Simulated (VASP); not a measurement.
# LuBi2ClO4 (P4/mmm) in VASP: single point with r2SCAN

Aim: the single point of LuBi2ClO4 with r2SCAN.

All numbers are computed with VASP 6.6.1; they aren't measurements. Logs are shortened: lines on timing, memory, paths and dates and some standing lists are left out, and cuts for length are marked.

### 1 The cell of the first run

The structure is tetragonal, space group P4/mmm (No. 123). The conventional cell has a = 3.823 Å, b = 3.823 Å, c = 8.856 Å, α = 90.00°, β = 90.00°, γ = 90.00°. Lu (site symmetry 4/mmm) has 8 O at 2.34 Å within 3.1 Å. Bi (site symmetry 4mm) has 4 O at 2.23 Å within 2.9 Å. Cl (site symmetry 4/mmm) has 8 Bi at 3.33 Å and 8 O at 3.63 Å and 4 Cl at 3.82 Å within 4.4 Å. O (site symmetry 2mm) has 2 Bi at 2.23 Å and 2 Lu at 2.34 Å and 5 O at 2.69 to 2.70 Å within 2.9 Å.

### 2 Single point, r2SCAN

The input, POSCAR:

```
LuBi2ClO4
1.0
    3.8232000000      0.0000000000      0.0000000000
    0.0000000000      3.8232000000      0.0000000000
    0.0000000000      0.0000000000      8.8560000000
Lu Bi Cl O
1 2 1 4
Direct
    0.0000000000      0.0000000000      0.0000000000
    0.5000000000      0.5000000000      0.7193000000
    0.5000000000      0.5000000000      0.2807000000
    0.0000000000      0.0000000000      0.5000000000
    0.5000000000      0.0000000000      0.8480000000
    0.0000000000      0.5000000000      0.8480000000
    0.5000000000      0.0000000000      0.1520000000
    0.0000000000      0.5000000000      0.1520000000
```

The input, INCAR.step1:

```
SYSTEM = LuBi2ClO4
PREC = Accurate ; ENCUT = 520
ISMEAR = 0 ; SIGMA = 0.01
LREAL = .FALSE. ; LASPH = .TRUE.
NELM = 80 ; NBANDS = 53
GGA = PE ; ALGO = Normal
EDIFF = 1E-4 ; LWAVE = .TRUE.
LCHARG = .FALSE.
```

The input, INCAR.step2:

```
SYSTEM = LuBi2ClO4
PREC = Accurate ; ENCUT = 520
EDIFF = 1E-7 ; ISMEAR = 0
SIGMA = 0.01 ; LREAL = .FALSE.
LASPH = .TRUE. ; NELM = 80
ALGO = Normal ; ISIF = 2
LWAVE = .FALSE. ; LCHARG = .FALSE.
METAGGA = R2SCAN ; LMIXTAU = .TRUE.
NBANDS = 53 ; ISTART = 1
```

The input, KPOINTS:

```
regular mesh
0
G
  5 5 2
  0 0 0
```

Potentials or basis: VASP PAW PBE potentials, release 64 (Lu, Bi_d, Cl, O).

Run with:

```
cat potpaw_PBE.64/Lu/POTCAR potpaw_PBE.64/Bi_d/POTCAR potpaw_PBE.64/Cl/POTCAR potpaw_PBE.64/O/POTCAR > POTCAR
cp INCAR.step1 INCAR
mpirun -np 1 vasp_std > vasp.out
cp INCAR.step2 INCAR
mpirun -np 1 vasp_std > vasp.out
```

OUTCAR:

```text
SYSTEM = LuBi2ClO4
   PREC = Accurate
   ENCUT = 520
   EDIFF = 1E-7
   ISMEAR = 0
   LREAL = .FALSE.
   LASPH = .TRUE.
   NELM = 80
   ISIF = 2
   METAGGA = R2SCAN
   ISTART = 1

 ion  position               nearest neighbor table
   1  0.000  0.000  0.000-   5 2.34   6 2.34   7 2.34   8 2.34   6 2.34   8 2.34   5 2.34   7 2.34
                             2 3.67   3 3.67   2 3.67   3 3.67   2 3.67   3 3.67   2 3.67   3 3.67
   2  0.500  0.500  0.719-   5 2.23   6 2.23   5 2.23   6 2.23   1 3.67   1 3.67   1 3.67   1 3.67
                             3 3.88
   3  0.500  0.500  0.281-   7 2.23   8 2.23   7 2.23   8 2.23   1 3.67   1 3.67   1 3.67   1 3.67
                             2 3.88
   4  0.000  0.000  0.500-
   5  0.500  0.000  0.848-   2 2.23   2 2.23   1 2.34   1 2.34
   6  0.000  0.500  0.848-   2 2.23   2 2.23   1 2.34   1 2.34
   7  0.500  0.000  0.152-   3 2.23   3 2.23   1 2.34   1 2.34
   8  0.000  0.500  0.152-   3 2.23   3 2.23   1 2.34   1 2.34

  LATTYP: Found a simple tetragonal cell.
 ALAT       =     3.8232000000
 C/A-ratio  =     2.3163841808

  Lattice vectors:

 A1 = (   3.8232000000,   0.0000000000,   0.0000000000)
 A2 = (   0.0000000000,   3.8232000000,   0.0000000000)
 A3 = (   0.0000000000,   0.0000000000,   8.8560000000)

Analysis of symmetry for initial positions (statically):
=====================================================================
 Subroutine PRICEL returns:
 Original cell was already a primitive cell.

 Routine SETGRP: Setting up the symmetry group for a
 simple tetragonal supercell.

 Subroutine GETGRP returns: Found 16 space group operations
 (whereof 16 operations were pure point group operations)
 out of a pool of 16 trial point group operations.

The static configuration has the point symmetry D_4h.

Analysis of symmetry for dynamics (positions and initial velocities):
=====================================================================
 Subroutine PRICEL returns:
 Original cell was already a primitive cell.

 Routine SETGRP: Setting up the symmetry group for a
 simple tetragonal supercell.

 Subroutine GETGRP returns: Found 16 space group operations
 (whereof 16 operations were pure point group operations)
 out of a pool of 16 trial point group operations.

The dynamic configuration has the point symmetry D_4h.

 Subroutine INISYM returns: Found 16 space group operations
 (whereof 16 operations are pure point group operations),
 and found     1 'primitive' translations

----------------------------------------------------------------------------------------

                                     Primitive cell

  volume of cell :     129.4469

  direct lattice vectors                    reciprocal lattice vectors
     3.823200000  0.000000000  0.000000000     0.261560996  0.000000000  0.000000000
     0.000000000  3.823200000  0.000000000     0.000000000  0.261560996  0.000000000
     0.000000000  0.000000000  8.856000000     0.000000000  0.000000000  0.112917796

  length of vectors
     3.823200000  3.823200000  8.856000000     0.261560996  0.261560996  0.112917796

  position of ions in fractional coordinates (direct lattice)
     0.000000000  0.000000000  0.000000000
     0.500000000  0.500000000  0.719300000
     0.500000000  0.500000000  0.280700000
     0.000000000  0.000000000  0.500000000
     0.500000000  0.000000000  0.848000000
     0.000000000  0.500000000  0.848000000
     0.500000000  0.000000000  0.152000000
     0.000000000  0.500000000  0.152000000

  ion indices of the primitive-cell ions
   primitive index   ion index
                 1           1
                 2           2
                 3           3
                 4           4
                 5           5
                 6           6
                 7           7
                 8           8

----------------------------------------------------------------------------------------

 KPOINTS: regular mesh

Automatic generation of k-mesh.
 Grid dimensions read from file:
 generate k-points for:    5    5    2

 Generating k-lattice:

  Cartesian coordinates                     Fractional coordinates (reciprocal lattice)
     0.052312199  0.000000000  0.000000000     0.200000000  0.000000000  0.000000000
     0.000000000  0.052312199  0.000000000     0.000000000  0.200000000  0.000000000
     0.000000000  0.000000000  0.056458898     0.000000000  0.000000000  0.500000000

  Length of vectors
     0.052312199  0.052312199  0.056458898

  Shift w.r.t. Gamma in fractional coordinates (k-lattice)
     0.000000000  0.000000000  0.000000000

 Subroutine IBZKPT returns following result:
 ===========================================

 Found     12 irreducible k-points:

 Following reciprocal coordinates:
            Coordinates               Weight
  0.000000  0.000000  0.000000      1.000000
  0.200000  0.000000  0.000000      4.000000
  0.400000  0.000000  0.000000      4.000000
  0.200000  0.200000  0.000000      4.000000
  0.400000  0.200000  0.000000      8.000000
  0.400000  0.400000  0.000000      4.000000
  0.000000  0.000000  0.500000      1.000000
  0.200000  0.000000  0.500000      4.000000
  0.400000  0.000000  0.500000      4.000000
  0.200000  0.200000  0.500000      4.000000
  0.400000  0.200000  0.500000      8.000000
  0.400000  0.400000  0.500000      4.000000
   k-points           NKPTS =     12   k-points in BZ     NKDIM =     12   number of bands    NBANDS=     53
   number of dos      NEDOS =    301   number of ions     NIONS =      8
   total plane-waves  NPLWV =  54880
   dimension x,y,z NGX =    28 NGY =   28 NGZ =   70
   dimension x,y,z NGXF=    56 NGYF=   56 NGZF=  140
   ions per type =               1   2   1   4
   NGX,Y,Z   is equivalent  to a cutoff of  12.18, 12.18, 13.14 a.u.
   NGXF,Y,Z  is equivalent  to a cutoff of  24.35, 24.35, 26.28 a.u.
 SYSTEM =  LuBi2ClO4
   PREC   = accura    normal or accurate (medium, high low for compatibility)
   ISTART =      1    job   : 0-new  1-cont  2-samecut
   ICHARG =      0    charge: 1-file 2-atom 10-const
   ISPIN  =      1    spin polarized calculation?
   LNONCOLLINEAR =      F non collinear calculations
   LSORBIT =      F    spin-orbit coupling
   LASPH  =      T    aspherical Exc in radial PAW
   ENCUT  =  520.0 eV  38.22 Ry    6.18 a.u.   7.11  7.11 16.47*2*pi/ulx,y,z
   NELM   =     80;   NELMIN=  2; NELMDL=  0     # of ELM steps
   EDIFF  = 0.1E-06   stopping-criterion for ELM
   LREAL  =      F    real-space projection
   EDIFFG = 0.1E-05   stopping-criterion for IOM
   NSW    =      0    number of steps for IOM
   IBRION =     -1    ionic relax: 0-MD 1-quasi-New 2-CG
   NFREE  =      0    steps in history (QN), initial steepest desc. (CG)
   ISIF   =      2    stress and relaxation
   ISYM   =      2    0-nonsym 1-usesym 2-fastsym
   POTIM  = 0.5000    time-step for ionic-motion
   TEBEG  =    0.0;   TEEND  =   0.0 temperature during run
   PSTRESS=    0.0 pullay stress
   NELECT =      86.0000    total number of electrons
   NUPDOWN=      -1.0000    fix difference up-down
   EMIN   =  10.00;   EMAX   =-10.00  energy-range for DOS
   EFERMI =   0.00;   METHOD = LEGACY
   ISMEAR =     0;   SIGMA  =   0.01  broadening in eV -4-tet -1-fermi 0-gaus
   EFERMI_NEDOS =   21; number of points for ismear=-14 and -15
   IALGO  =     38    algorithm
   IMIX   =      4    mixing-type and parameters
     AMIX     =   0.40;   BMIX     =  1.00
     AMIX_MAG =   1.60;   BMIX_MAG =  1.00
  volume/ion in A,a.u.               =      16.18       109.19
  Fermi-wavevector in a.u.,A,eV,Ry     =   1.428490  2.699454 27.763813  2.040583
  Thomas-Fermi vector in A             =   2.548546
   LORBIT       =      0    0 simple, 1 ext, 2 COOP (PROOUT), +10 PAW based schemes
   METAGGA = R2SCAN    functional components
   LHFCALC =     F    Hartree Fock is set to
   AEXX    =    0.0000 exact exchange contribution
   IVDW    =     0    specifies the selected vdW correction
   LEPSILON=     F    determine dielectric tensor
   LRPA    =     F    only Hartree local field effects (RPA)
 non-spin polarized calculation
 Gauss-broadening in eV      SIGMA  =   0.01
  energy-cutoff  :      520.00
  volume of cell :      129.45
 maximum number of plane-waves:      3512
   NGX = 15   NGY = 15   NGZ = 33

 number of electron      85.9999988 magnetization

 Free energy of the ion-electron system (eV)
  ---------------------------------------------------
  ext. energy  EPLUGINS =         0.00000000
  ---------------------------------------------------
  free energy    TOTEN  =      -202.69775694 eV

  energy without entropy =     -202.69775694  energy(sigma->0) =     -202.69775694

 E-fermi :   4.3973     XC(G=0): -11.3953

 val. band max:        4.1897191357   @ k =   0.4000   0.4000   0.5000
 cond. band min:       6.1193316372   @ k =   0.0000   0.0000   0.0000
 fundamental gap:      1.9296125016
 Fermi energy:         4.3972746368

 k-point     1 :       0.0000    0.0000    0.0000
  band No.  band energies     occupation
      1     -50.7560      2.00000
      2     -21.0021      2.00000
      3     -20.8064      2.00000
      4     -20.8064      2.00000
      5     -18.5091      2.00000
      6     -18.5020      2.00000
[... 45 lines left out ...]
     52      11.9402      0.00000
     53      12.7397      0.00000

 k-point     2 :       0.2000    0.0000    0.0000
  band No.  band energies     occupation
      1     -50.7549      2.00000
      2     -20.9716      2.00000
      3     -20.9093      2.00000
      4     -20.8027      2.00000
      5     -18.4763      2.00000
      6     -18.4743      2.00000
[... 45 lines left out ...]
     52      12.8022      0.00000
     53      13.6879      0.00000
[... 502 lines left out ...]
     52      13.1952      0.00000
     53      14.1247      0.00000

 k-point    12 :       0.4000    0.4000    0.5000
  band No.  band energies     occupation
      1     -50.7500      2.00000
      2     -21.0557      2.00000
      3     -21.0543      2.00000
      4     -20.8379      2.00000
      5     -18.4190      2.00000
      6     -18.4030      2.00000
[... 45 lines left out ...]
     52      13.3251      0.00000
     53      13.8863      0.00000

------------------------ aborting loop because EDIFF is reached ----------------------------------------

  FORCE on cell =-STRESS in cart. coord.  units (eV):
  Direction    XX          YY          ZZ          XY          YZ          ZX
  --------------------------------------------------------------------------------------
  -------------------------------------------------------------------------------------
  Total        0.8332076      0.8332076      0.4225238      0.0000000      0.0000000     -0.0000000
  in kB       10.3126946     10.3126946      5.2296196      0.0000000      0.0000000     -0.0000000
  external PRESSURE =       8.6183363 kB  Pullay stress =       0.0000000 kB

 VOLUME and BASIS-vectors are now :
 -----------------------------------------------------------------------------
  energy-cutoff  :      520.00
  volume of cell :      129.45
      direct lattice vectors                 reciprocal lattice vectors
     3.823200000  0.000000000  0.000000000     0.261560996  0.000000000  0.000000000
     0.000000000  3.823200000  0.000000000     0.000000000  0.261560996  0.000000000
     0.000000000  0.000000000  8.856000000     0.000000000  0.000000000  0.112917796

 POSITION                                       TOTAL-FORCE (eV/Angst)
 -----------------------------------------------------------------------------------
      0.00000      0.00000      0.00000         0.000000      0.000000      0.000000
      1.91160      1.91160      6.37012        -0.000000     -0.000000      0.295432
      1.91160      1.91160      2.48588         0.000000     -0.000000     -0.295432
      0.00000      0.00000      4.42800         0.000000      0.000000      0.000000
      1.91160      0.00000      7.50989         0.000000      0.000000     -0.111748
      0.00000      1.91160      7.50989         0.000000      0.000000     -0.111748
      1.91160      0.00000      1.34611         0.000000      0.000000      0.111748
      0.00000      1.91160      1.34611         0.000000      0.000000      0.111748
 -----------------------------------------------------------------------------------
    total drift:                               -0.000000      0.000000      0.000000

  FREE ENERGIE OF THE ION-ELECTRON SYSTEM (eV)
  ---------------------------------------------------
  free  energy   TOTEN  =      -202.6977569423 eV

  energy  without entropy=     -202.6977569423  energy(sigma->0) =     -202.69775694
```

Run time: 4.5 min. Hardware: 1 thread of Intel Xeon Platinum 8488C (Sapphire Rapids), shared host; peak memory 0.3 GiB.

What came out:

* Free energy: -202.6978 eV
* Pressure: 0.9 GPa
* Largest force: 0.295 eV/Å
* Band gap on the k mesh: 1.93 eV, indirect (least direct gap 1.99 eV)

Forces in eV/Å, atoms in the order of the input:
```
Lu   0.000  0.000  0.000
Bi   0.000  0.000  0.295
Bi   0.000  0.000 -0.295
Cl   0.000  0.000  0.000
O    0.000  0.000 -0.112
O    0.000  0.000 -0.112
O    0.000  0.000  0.112
O    0.000  0.000  0.112
```

Caveat: the PAW data sets were made with another functional, which shifts forces and pressure a little; spin-orbit coupling is left out, which moves the levels of the heavy elements. r2SCAN opens gaps a little over a GGA but as a rule still falls short of measured ones.
